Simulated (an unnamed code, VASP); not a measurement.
# Cross-check of GaP between VASP and the unnamed code

One calculation is typed for both programs; each brings its own data sets. How far apart do they land? The cell is taken from a series of runs on this material, whose earlier steps may have relaxed, scaled, displaced or heated it; both programs get it as it stands.

Calculated with the unnamed code; plane waves, with VASP 6.6.1 beside it; LDA.

## Step 1: Starting point

The structure is tetragonal, space group I-4m2 (No. 119). Conventional cell: a = 3.893 Å, b = 3.893 Å, c = 5.407 Å, α = 90.00°, β = 90.00°, γ = 90.00°. Ga has 4 P at 2.37 Å nearest. Nearest to P lie 4 Ga at 2.37 Å. Farther neighbours are not listed.

## Step 2: unnamed code: single point, LDA, pair 1

The unnamed code runs on its default PAW (the set named soft_2) files.

With cell and atoms fixed, the geometry can't cause a difference; cores, projectors, grids and the points listed under the comparison can.

input.yaml

```yaml
crystal:
  lattice:
    - [0.0, 2.7525025, 2.7035185734]
    - [2.7525025, 0.0, 2.7035185734]
    - [2.7525025, 2.7525025, 0.0]
  atoms:
    - { symbol: Ga, position: [0.0, 0.0, 0.0] }
    - { symbol: P, position: [0.75, 0.75, 0.75] }
kpoints:
  mp_grid: { grid: [6, 6, 6] }
hamiltonian:
  xc: lda
scf:
  occupations: { method: fixed }
  n_extra_bands: 30
output:
  wannier:
    kmesh: [12, 12, 12]
    projections:
      - { species: Ga, l: s, shell: 4 }
      - { species: Ga, l: p, shell: 4 }
      - { species: P, l: p, shell: 3 }
    minimise: false
    seedname: w
    disentanglement: { window: [-0.29, 18.58], frozen_window: [-0.29, 10.46] }
```

Run with:

```bash
$ dft run input.yaml --threads 14 --pin off --max-ram 73728MiB --backend cpu --events-out ev --progress --plain --runs-dir out
```

Numbers of over 12 decimals in the logs are rounded to 6 here.

The log of the run:

```text
scf.n_extra_bands = 30 over 9 filled bands (N_el = 18.0): the run solves 39 bands
Engine: dft, aarch64-unknown-linux-gnu
Pseudopotentials: kind: paw
Pseudopotential: Ga, paw, valence charge 13, recommended cutoff 420 eV (normal), Ga.paw
Pseudopotential: P, paw, valence charge 5, recommended cutoff 420 eV (normal), P.paw
Functional definition: SPW92
  exchange = slater_x
  correlation = pw_c
Crystal: 2 atoms, lattice volume = 40.965 Å³
Basis set: ecut = 420 eV, 829 PW (Γ)
Bands: 39, of which v1, the nominal top of the filled ones, is band 9 counted from 1 (8 counted from 0)
Symmetry: 8 space group operations
Space group: I-4m2 (ITA 119), of the structure as read, at distance tolerance 3.4e-5 Å
k-points: 30 of 216 (time reversal used)
Non-local potential: Ga, projectors of the file, l = 0: 2, l = 1: 2, l = 2: 3, l = 3: 1
Non-local potential: P, projectors of the file, l = 0: 2, l = 1: 2, l = 2: 2
PAW form: soft (Blöchl's): semilocal exchange-correlation on the pseudo side does not see the compensation charge
PAW frozen core: Ga, regenerated for the run's functional, and the local potential with it (the file was generated under x = pbe(κ = 0.804, μ = 0.219515), c = pbe(β = 0.066725))
PAW frozen core: P, regenerated for the run's functional, and the local potential with it (the file was generated under x = pbe(κ = 0.804, μ = 0.219515), c = pbe(β = 0.066725))
PAW one-centre angular grid: Ga, 590 points (default); XC on 64 Gauss nodes
PAW one-centre angular grid: P, 110 points (default); XC on 64 Gauss nodes
Initial density: superposition of atomic densities (neutral atoms: chi_scale 0, normalization atom), corrected by the library's trained network
Initial wavefunctions: pseudopotential atomic-orbital guess
Functional: x = slater, c = lda
SCF iter   1: F=—  HF=-4433.731895 eV  |F-HF|=—  |Δ(HF+E_count)|=         —  Δρ=6.07e-3  dr2=1.51e-2  ethr=1.77e-3  ⟨swp⟩=5.0  Hψ=4371  notcnv=0  defer=834
preconditioner: auto → none  [insulator: Δε(μ)=1.311 eV  Ē_g=33.063 eV  n_scr=14 (ndim 8)  ℏωp=24.6 eV  f_vac=0.013  ε∞_Penn≈1.6]
SCF iter   2: F=—  HF=-4433.727295 eV  |F-HF|=—  |Δ(HF+E_count)|=   4.60e-3  Δρ=2.79e-3  dr2=1.42e-3  ethr=8.41e-5  ⟨swp⟩=1.7  Hψ=1436  notcnv=0  defer=835
SCF iter   3: F=—  HF=-4433.726900 eV  |F-HF|=—  |Δ(HF+E_count)|=   3.94e-4  Δρ=9.25e-4  dr2=2.52e-4  ethr=7.90e-6  ⟨swp⟩=2.3  Hψ=779  notcnv=0  defer=840
SCF iter   4: F=—  HF=-4433.726821 eV  |F-HF|=—  |Δ(HF+E_count)|=   7.92e-5  Δρ=3.50e-4  dr2=2.29e-5  ethr=1.40e-6  ⟨swp⟩=2.0  Hψ=770  notcnv=0  defer=840
SCF iter   5: F=—  HF=-4433.726818 eV  |F-HF|=—  |Δ(HF+E_count)|=   2.98e-6  Δρ=2.13e-5  dr2=1.10e-7  ethr=1.27e-7  ⟨swp⟩=2.0  Hψ=634  notcnv=0  defer=830
SCF iter   6: F=-4433.726818 eV  HF=-4433.726818 eV  |F-HF|=1.12e-8  |Δ(HF+E_count)|=   4.55e-8  Δρ=5.61e-6  dr2=9.74e-9  ethr=5.56e-10  ⟨swp⟩=11.7  Hψ=9135  notcnv=0
SCF 1 converged in 6 iterations: F = -4433.726818 eV  dr2 = 9.74e-9
  greatest PAW one-centre occupation: 0.994 electrons in one spin orbital (limit 2), on the Ga atom at site 0 (counted from 0), in its partial waves of l = 2
NSCF: frozen V_eff on 166 k-points
the Wannier pass solved 166 of the 1728 points of its mesh, and has the states at the others by symmetry: states obtained by the crystal's operations at points that were solved too leave a residual of 3.65e-13 eV (read by the count's bands and the next), within 8.33e-6 eV
SCF converged after 6 iterations
Free energy (F): -4433.726818 eV
Harris-Foulkes:  -4433.726818 eV  (|F-HF|=1.12e-8)
Internal energy: -4433.726818 eV  (E = F + TS)
E sigma→0 (E₀):  -4433.726818 eV
Fermi energy:    6.764104 eV
--- Per-component energies (eV) ---
  E_band       = -66.574728
  E_kinetic    = 186.321191
  E_local      = -2213.893959  (includes V_loc(G=0)·N_el)
  E_nonlocal   = 462.025844
  E_hartree    = 1020.463079
  E_xc         = -129.891745
  E_vxc        = -119.373805  (∫ρ·V_xc dr)
  E_paw        = -2453.102465  (= ΣΔE_a)
  E_vpaw       = -422.584524  (= ΣTr[D̂ρ^β])
  E_aug_tail   = -0.000109  (compensation charges beyond the density's cutoff)
  E_ewald      = -1307.494486
  E_core_change = 1.845831  (= ΣΔE_core)
  E_smearing   = -0.000000  (= −TS)
  E_closure    = 0.000000  (closes the sum)
  Σ components = -4433.726818   (vs F -4433.726818, Δ=0.00e0)
--- Band table (eV; the first three rows and the last of 30) ---
  k-point 0: bands = [... 5 lower, -5.7328, 6.6659, 6.6659, 6.7641, 8.2049, 10.4576, 10.4983, 10.4983, ... 26 higher]
  k-point 1: bands = [... 5 lower, -5.3823, 4.2628, 6.2832, 6.3736, 8.8870, 11.0195, 11.0310, 11.5417, ... 26 higher]
  k-point 2: bands = [... 5 lower, -4.4459, 1.4635, 5.7315, 5.8595, 8.3798, 11.3598, 11.4632, 14.0427, ... 26 higher]
  k-point 29: bands = [... 5 lower, -2.7335, -0.0217, 3.9484, 3.9484, 8.1340, 8.2697, 17.0263, 17.0263, ... 26 higher]
```

Run time: 5.8 s. Hardware: 14 threads of Arm Neoverse V2, shared host; peak memory 1.5 GiB.

## Step 3: VASP: single point, LDA, pair 1

The same cell, functional (in two slightly different forms) and mesh now go to VASP, with its own data sets.

Lines of VASP's logs that name or quote its potential files are left out.

INCAR

```
SYSTEM = GaP
PREC = Accurate
ENCUT = 400
EDIFF = 1E-06
NELM = 120
ISMEAR = 0
SIGMA = 0.01
LREAL = .FALSE.
ALGO = Normal
GGA = PW92
NBANDS = 15
LORBIT = 11
LWAVE = .FALSE.
LCHARG = .FALSE.
ISIF = 2
LASPH = .TRUE.
GGA_COMPAT = .FALSE.
EFERMI = MIDGAP
```

POSCAR

```
GaP
1.0
    0.0000000000      2.7525025000      2.7035185734
    2.7525025000      0.0000000000      2.7035185734
    2.7525025000      2.7525025000      0.0000000000
Ga P
1 1
Direct
    0.0000000000      0.0000000000      0.0000000000
    0.7500000000      0.7500000000      0.7500000000
```

KPOINTS

```
Automatic mesh
0
Gamma
6 6 6
0 0 0
```

Potentials, in the order of the species: Ga_d and P (LDA family, release 64).

Run with:

```bash
$ mpirun -np 1 vasp_std
```

The log of the run:

```text
[banner, memory and clock lines left out]
running    1 mpi-ranks, on    1 nodes
 distrk:  each k-point on    1 cores,    1 groups
 distr:  one band on    1 cores,    1 groups

 POSCAR found type information on POSCAR GaP
 POSCAR found :  2 types and       2 ions
|                                                                             |
|               ----> ADVICE to this user running VASP <----                  |
|                                                                             |
|     You enforced a specific xc type in the INCAR file but a different       |
|     [... a line on the potential file left out ...]
|     I HOPE YOU KNOW WHAT YOU ARE DOING!                                     |
|                                                                             |

 LDA part: xc-table for (Slater(with rela. corr.)+PW92), standard interpolation
 POSCAR, INCAR and KPOINTS ok, starting setup
 FFT: planning ... GRIDC
 FFT: planning ... GRID_SOFT
 FFT: planning ... GRID
 WAVECAR not read
 entering main loop
       N       E                     dE             d eps       ncg     rms          rms(c)
DAV:   1     0.692394491377E+02    0.69239E+02   -0.81085E+03   939   0.152E+03
DAV:   2    -0.554754385690E+01   -0.74787E+02   -0.71301E+02  1019   0.276E+02
DAV:   3    -0.106481048295E+02   -0.51006E+01   -0.50860E+01  1138   0.624E+01
DAV:   4    -0.107260569361E+02   -0.77952E-01   -0.77933E-01  1159   0.826E+00
DAV:   5    -0.107274541568E+02   -0.13972E-02   -0.13971E-02  1181   0.949E-01    0.424E+00
DAV:   6    -0.104590778101E+02    0.26838E+00   -0.38345E-01  1399   0.107E+01    0.272E+00
DAV:   7    -0.104126987283E+02    0.46379E-01   -0.86749E-02  1185   0.205E+00    0.103E+00
DAV:   8    -0.104078546784E+02    0.48440E-02   -0.11721E-02  1181   0.124E+00    0.176E-01
DAV:   9    -0.104078307873E+02    0.23891E-04   -0.10285E-03  1368   0.443E-01    0.670E-02
DAV:  10    -0.104078326145E+02   -0.18272E-05   -0.47149E-05  1294   0.733E-02    0.277E-02
DAV:  11    -0.104078392830E+02   -0.66685E-05   -0.81923E-06  1163   0.441E-02    0.664E-03
DAV:  12    -0.104078390932E+02    0.18979E-06   -0.47161E-07   744   0.724E-03
   1 F= -.10407839E+02 E0= -.10407839E+02  d E =0.000000E+00
```

OUTCAR, selected parts (step 3):

```text
ion  position               nearest neighbor table
   1  0.000  0.000  0.000-   2 2.37   2 2.37   2 2.37   2 2.37
   2  0.750  0.750  0.750-   1 2.37   1 2.37   1 2.37   1 2.37

  LATTYP: Found a body centered tetragonal cell.
 ALAT       =     3.8926263660
 C/A-ratio  =     1.3890460164

 Subroutine GETGRP returns: Found  8 space group operations
 (whereof  8 operations were pure point group operations)

The static configuration has the point symmetry D_2d.

 Found     30 irreducible k-points:

   k-points           NKPTS =     30   k-points in BZ     NKDIM =     30   number of bands    NBANDS=     15

   dimension x,y,z NGX =    28 NGY =   28 NGZ =   28
   dimension x,y,z NGXF=    56 NGYF=   56 NGZF=   56

   ENCUT  =  400.0 eV  29.40 Ry    5.42 a.u.   6.29  6.29  6.35*2*pi/ulx,y,z

   NELECT =      18.0000    total number of electrons

 k-points in reciprocal lattice and weights: Automatic mesh
   0.00000000  0.00000000  0.00000000       0.005
   0.16666667  0.00000000  0.00000000       0.037
   0.33333333  0.00000000  0.00000000       0.037
   0.50000000  0.00000000  0.00000000       0.019
   0.16666667  0.16666667  0.00000000       0.009
   0.33333333  0.16666667  0.00000000       0.037
   0.50000000  0.16666667  0.00000000       0.037
  -0.33333333  0.16666667  0.00000000       0.037
  -0.16666667  0.16666667  0.00000000       0.019
[...]
0.50000000  0.00000000  0.50000000       0.009
  -0.33333333  0.16666667  0.50000000       0.019

 average (electrostatic) potential at core
       1 -66.6791       2 -84.7321

 E-fermi :   5.1456

 k-point     1 :       0.0000    0.0000    0.0000
  band No.  band energies     occupation
    ...
      5     -10.2083      2.00000
      6      -8.0269      2.00000
      7       4.3619      2.00000
      8       4.3619      2.00000
      9       4.4599      2.00000
     10       5.9269      0.00000
     11       8.1606      0.00000
     12       8.2016      0.00000
     13       8.2016      0.00000
     14      12.8284      0.00000
    ...

 k-point     2 :       0.1667    0.0000    0.0000
  band No.  band energies     occupation
    ...
      5     -10.2079      2.00000
      6      -7.6764      2.00000
      7       1.9656      2.00000
      8       3.9794      2.00000
      9       4.0696      2.00000
     10       6.5993      0.00000
     11       8.7240      0.00000
     12       8.7356      0.00000
     13       9.2491      0.00000
     14      13.2139      0.00000
    ...

 k-point     3 :       0.3333    0.0000    0.0000
  band No.  band energies     occupation
    ...
      5     -10.2040      2.00000
      6      -6.7395      2.00000
      7      -0.8332      2.00000
      8       3.4282      2.00000
      9       3.5560      2.00000
     10       6.0906      0.00000
     11       9.0652      0.00000
     12       9.1689      0.00000
     13      11.7483      0.00000
     14      13.7444      0.00000
    ...

  Total       -1.0895613     -1.0895613     -0.7421521      0.0000000      0.0000000      0.0000000
  in kB      -42.6135260    -42.6135260    -29.0260998      0.0000000      0.0000000      0.0000000
  external PRESSURE =     -38.0843840 kB  Pullay stress =       0.0000000 kB

  energy-cutoff  :      400.00
  volume of cell :       40.97
      direct lattice vectors                 reciprocal lattice vectors
     0.000000000  2.752502500  2.703518573    -0.181652878  0.181652878  0.184944171
     2.752502500  0.000000000  2.703518573     0.181652878 -0.181652878  0.184944171
     2.752502500  2.752502500  0.000000000     0.181652878  0.181652878 -0.184944171

 POSITION                                       TOTAL-FORCE (eV/Angst)
 -----------------------------------------------------------------------------------
      0.00000      0.00000      0.00000         0.000000      0.000000     -0.000000
      4.12875      4.12875      4.05528        -0.000000     -0.000000      0.000000
 -----------------------------------------------------------------------------------
    total drift:                               -0.000001     -0.000001     -0.000001

  FREE ENERGIE OF THE ION-ELECTRON SYSTEM (eV)
  ---------------------------------------------------
  free  energy   TOTEN  =       -10.4078390932 eV

  energy  without entropy=      -10.4078390932  energy(sigma->0) =      -10.40783909

 total charge
# of ion       s       p       d       tot
------------------------------------------
    1        0.872   0.848  10.008  11.728
    2        1.024   1.509   0.000   2.533
--------------------------------------------------
tot          1.896   2.357  10.008  14.261

[... 3 further parts left out ...]
```

The run ends at a pressure of -3.81 GPa.

## Step 4: Side by side

Known differences besides the potentials themselves: fixed occupations in the unnamed code, narrow Gaussian smearing in VASP; the cutoff is 420 eV in the unnamed code and 400 eV in VASP; VASP's log shows a relativistic correction to its local exchange, the unnamed code's none. Total energies have different zeros and are not compared.

Compared:

```csv
quantity,unnamed code,VASP,difference
gap on the k mesh (eV),1.370,1.371,-0.001
```

A gap on the mesh is an upper bound, since the band edges may lie between its points.

## Step 5: unnamed code: single point, LDA, pair 2

A single point takes one fixed geometry, so differences don't come from the geometry; what else differs is listed under the comparison. The cell compared in this pair holds 39.99 Å³, against 40.97 Å³ for the pair before.

The cell is taken from a series of runs on this material, whose earlier steps may have relaxed, scaled, displaced or heated it; both programs get it as it stands.

Changes to input.yaml since step 2:

```diff
@@ -2,5 +2,5 @@
   lattice:
-    - [0.0, 2.7525025, 2.7035185734]
-    - [2.7525025, 0.0, 2.7035185734]
-    - [2.7525025, 2.7525025, 0.0]
+    - [0.0, 2.6979975, 2.7469196256]
+    - [2.6979975, 0.0, 2.7469196256]
+    - [2.6979975, 2.6979975, 0.0]
   atoms:
@@ -24,2 +24,2 @@
     seedname: w
-    disentanglement: { window: [-0.29, 18.58], frozen_window: [-0.29, 10.46] }
+    disentanglement: { window: [-0.14, 19.2], frozen_window: [-0.14, 10.78] }
```

Run with:

```bash
$ dft run input.yaml --threads 14 --pin off --max-ram 73728MiB --backend cpu --events-out ev --progress --plain --runs-dir out
```

The log of the run:

```text
[...]
Crystal: 2 atoms, lattice volume = 39.991 Å³
Basis set: ecut = 420 eV, 773 PW (Γ)
Bands: 39, of which v1, the nominal top of the filled ones, is band 9 counted from 1 (8 counted from 0)
Symmetry: 8 space group operations
[...]
k-points: 30 of 216 (time reversal used)
[...]
--- Band table (eV; the first three rows and the last of 30) ---
  k-point 0: bands = [... 5 lower, -5.6100, 6.9317, 7.0379, 7.0379, 8.7072, 10.7697, 10.7697, 10.8099, ... 26 higher]
  k-point 1: bands = [... 5 lower, -5.2482, 4.5499, 6.5706, 6.6661, 9.2974, 11.3386, 11.3414, 11.9311, ... 26 higher]
  k-point 2: bands = [... 5 lower, -4.2797, 1.6802, 6.0018, 6.1371, 8.7601, 11.6715, 11.7722, 14.4669, ... 26 higher]
  k-point 29: bands = [... 5 lower, -2.6066, 0.0114, 4.3343, 4.3343, 8.5553, 8.7804, 17.5233, 17.5233, ... 26 higher]
[key lines of the parts left out:]
SCF converged after 6 iterations
Free energy (F): -4433.743286 eV
Fermi energy:    7.037872 eV
```

Elapsed: 5.2 s, on 14 threads of Arm Neoverse V2, shared host; peak memory 1.4 GiB.

For the gap on the k-mesh, step 4 gave 1.37; this run, with cell volume -2.4 %, gives 1.39.

## Step 6: VASP: single point, LDA, pair 2

The same cell, functional (in two slightly different forms) and mesh now go to VASP, with its own data sets.

INCAR is that of step 3.

POSCAR

```
GaP
1.0
    0.0000000000      2.6979975000      2.7469196256
    2.6979975000      0.0000000000      2.7469196256
    2.6979975000      2.6979975000      0.0000000000
Ga P
1 1
Direct
    0.0000000000      0.0000000000      0.0000000000
    0.7500000000      0.7500000000      0.7500000000
```

KPOINTS is that of step 3.

Run with:

```bash
$ mpirun -np 1 vasp_std
```

The log of the run:

```text
[banner, memory and clock lines left out]
running    1 mpi-ranks, on    1 nodes
[...]
[... a notice as in an earlier step ...]

 LDA part: xc-table for (Slater(with rela. corr.)+PW92), standard interpolation
 POSCAR, INCAR and KPOINTS ok, starting setup
[...]
entering main loop
       N       E                     dE             d eps       ncg     rms          rms(c)
DAV:   1     0.741056460397E+02    0.74106E+02   -0.80363E+03   924   0.147E+03
DAV:   2    -0.499539248431E+01   -0.79101E+02   -0.75805E+02  1019   0.287E+02
DAV:   3    -0.106591364218E+02   -0.56637E+01   -0.56467E+01  1117   0.653E+01
DAV:   4    -0.107520526913E+02   -0.92916E-01   -0.92892E-01  1129   0.916E+00
[...]
DAV:  10    -0.104238372176E+02   -0.12923E-06   -0.50910E-05  1386   0.828E-02    0.263E-02
DAV:  11    -0.104238437343E+02   -0.65167E-05   -0.85954E-06  1137   0.446E-02    0.720E-03
DAV:  12    -0.104238435266E+02    0.20764E-06   -0.47734E-07   772   0.765E-03
   1 F= -.10423844E+02 E0= -.10423844E+02  d E =0.000000E+00
```

(Part 1 of 2 ends here.)

[Lines on the potential files, build, host, timing and source positions are cut from VASP's logs without a mark.]

[Logs are printed without paths, hosts, clocks, repeated set-up lines and the standing remarks that a program may print on its own settings, such as how far it seeks lower states.]

[Hosts, paths, dates, database ids (printed as entryN), source tags and the programs' standing remarks are cut or masked in the printed files.]

[VASP runs that did not converge can be left out without a line of their own.]
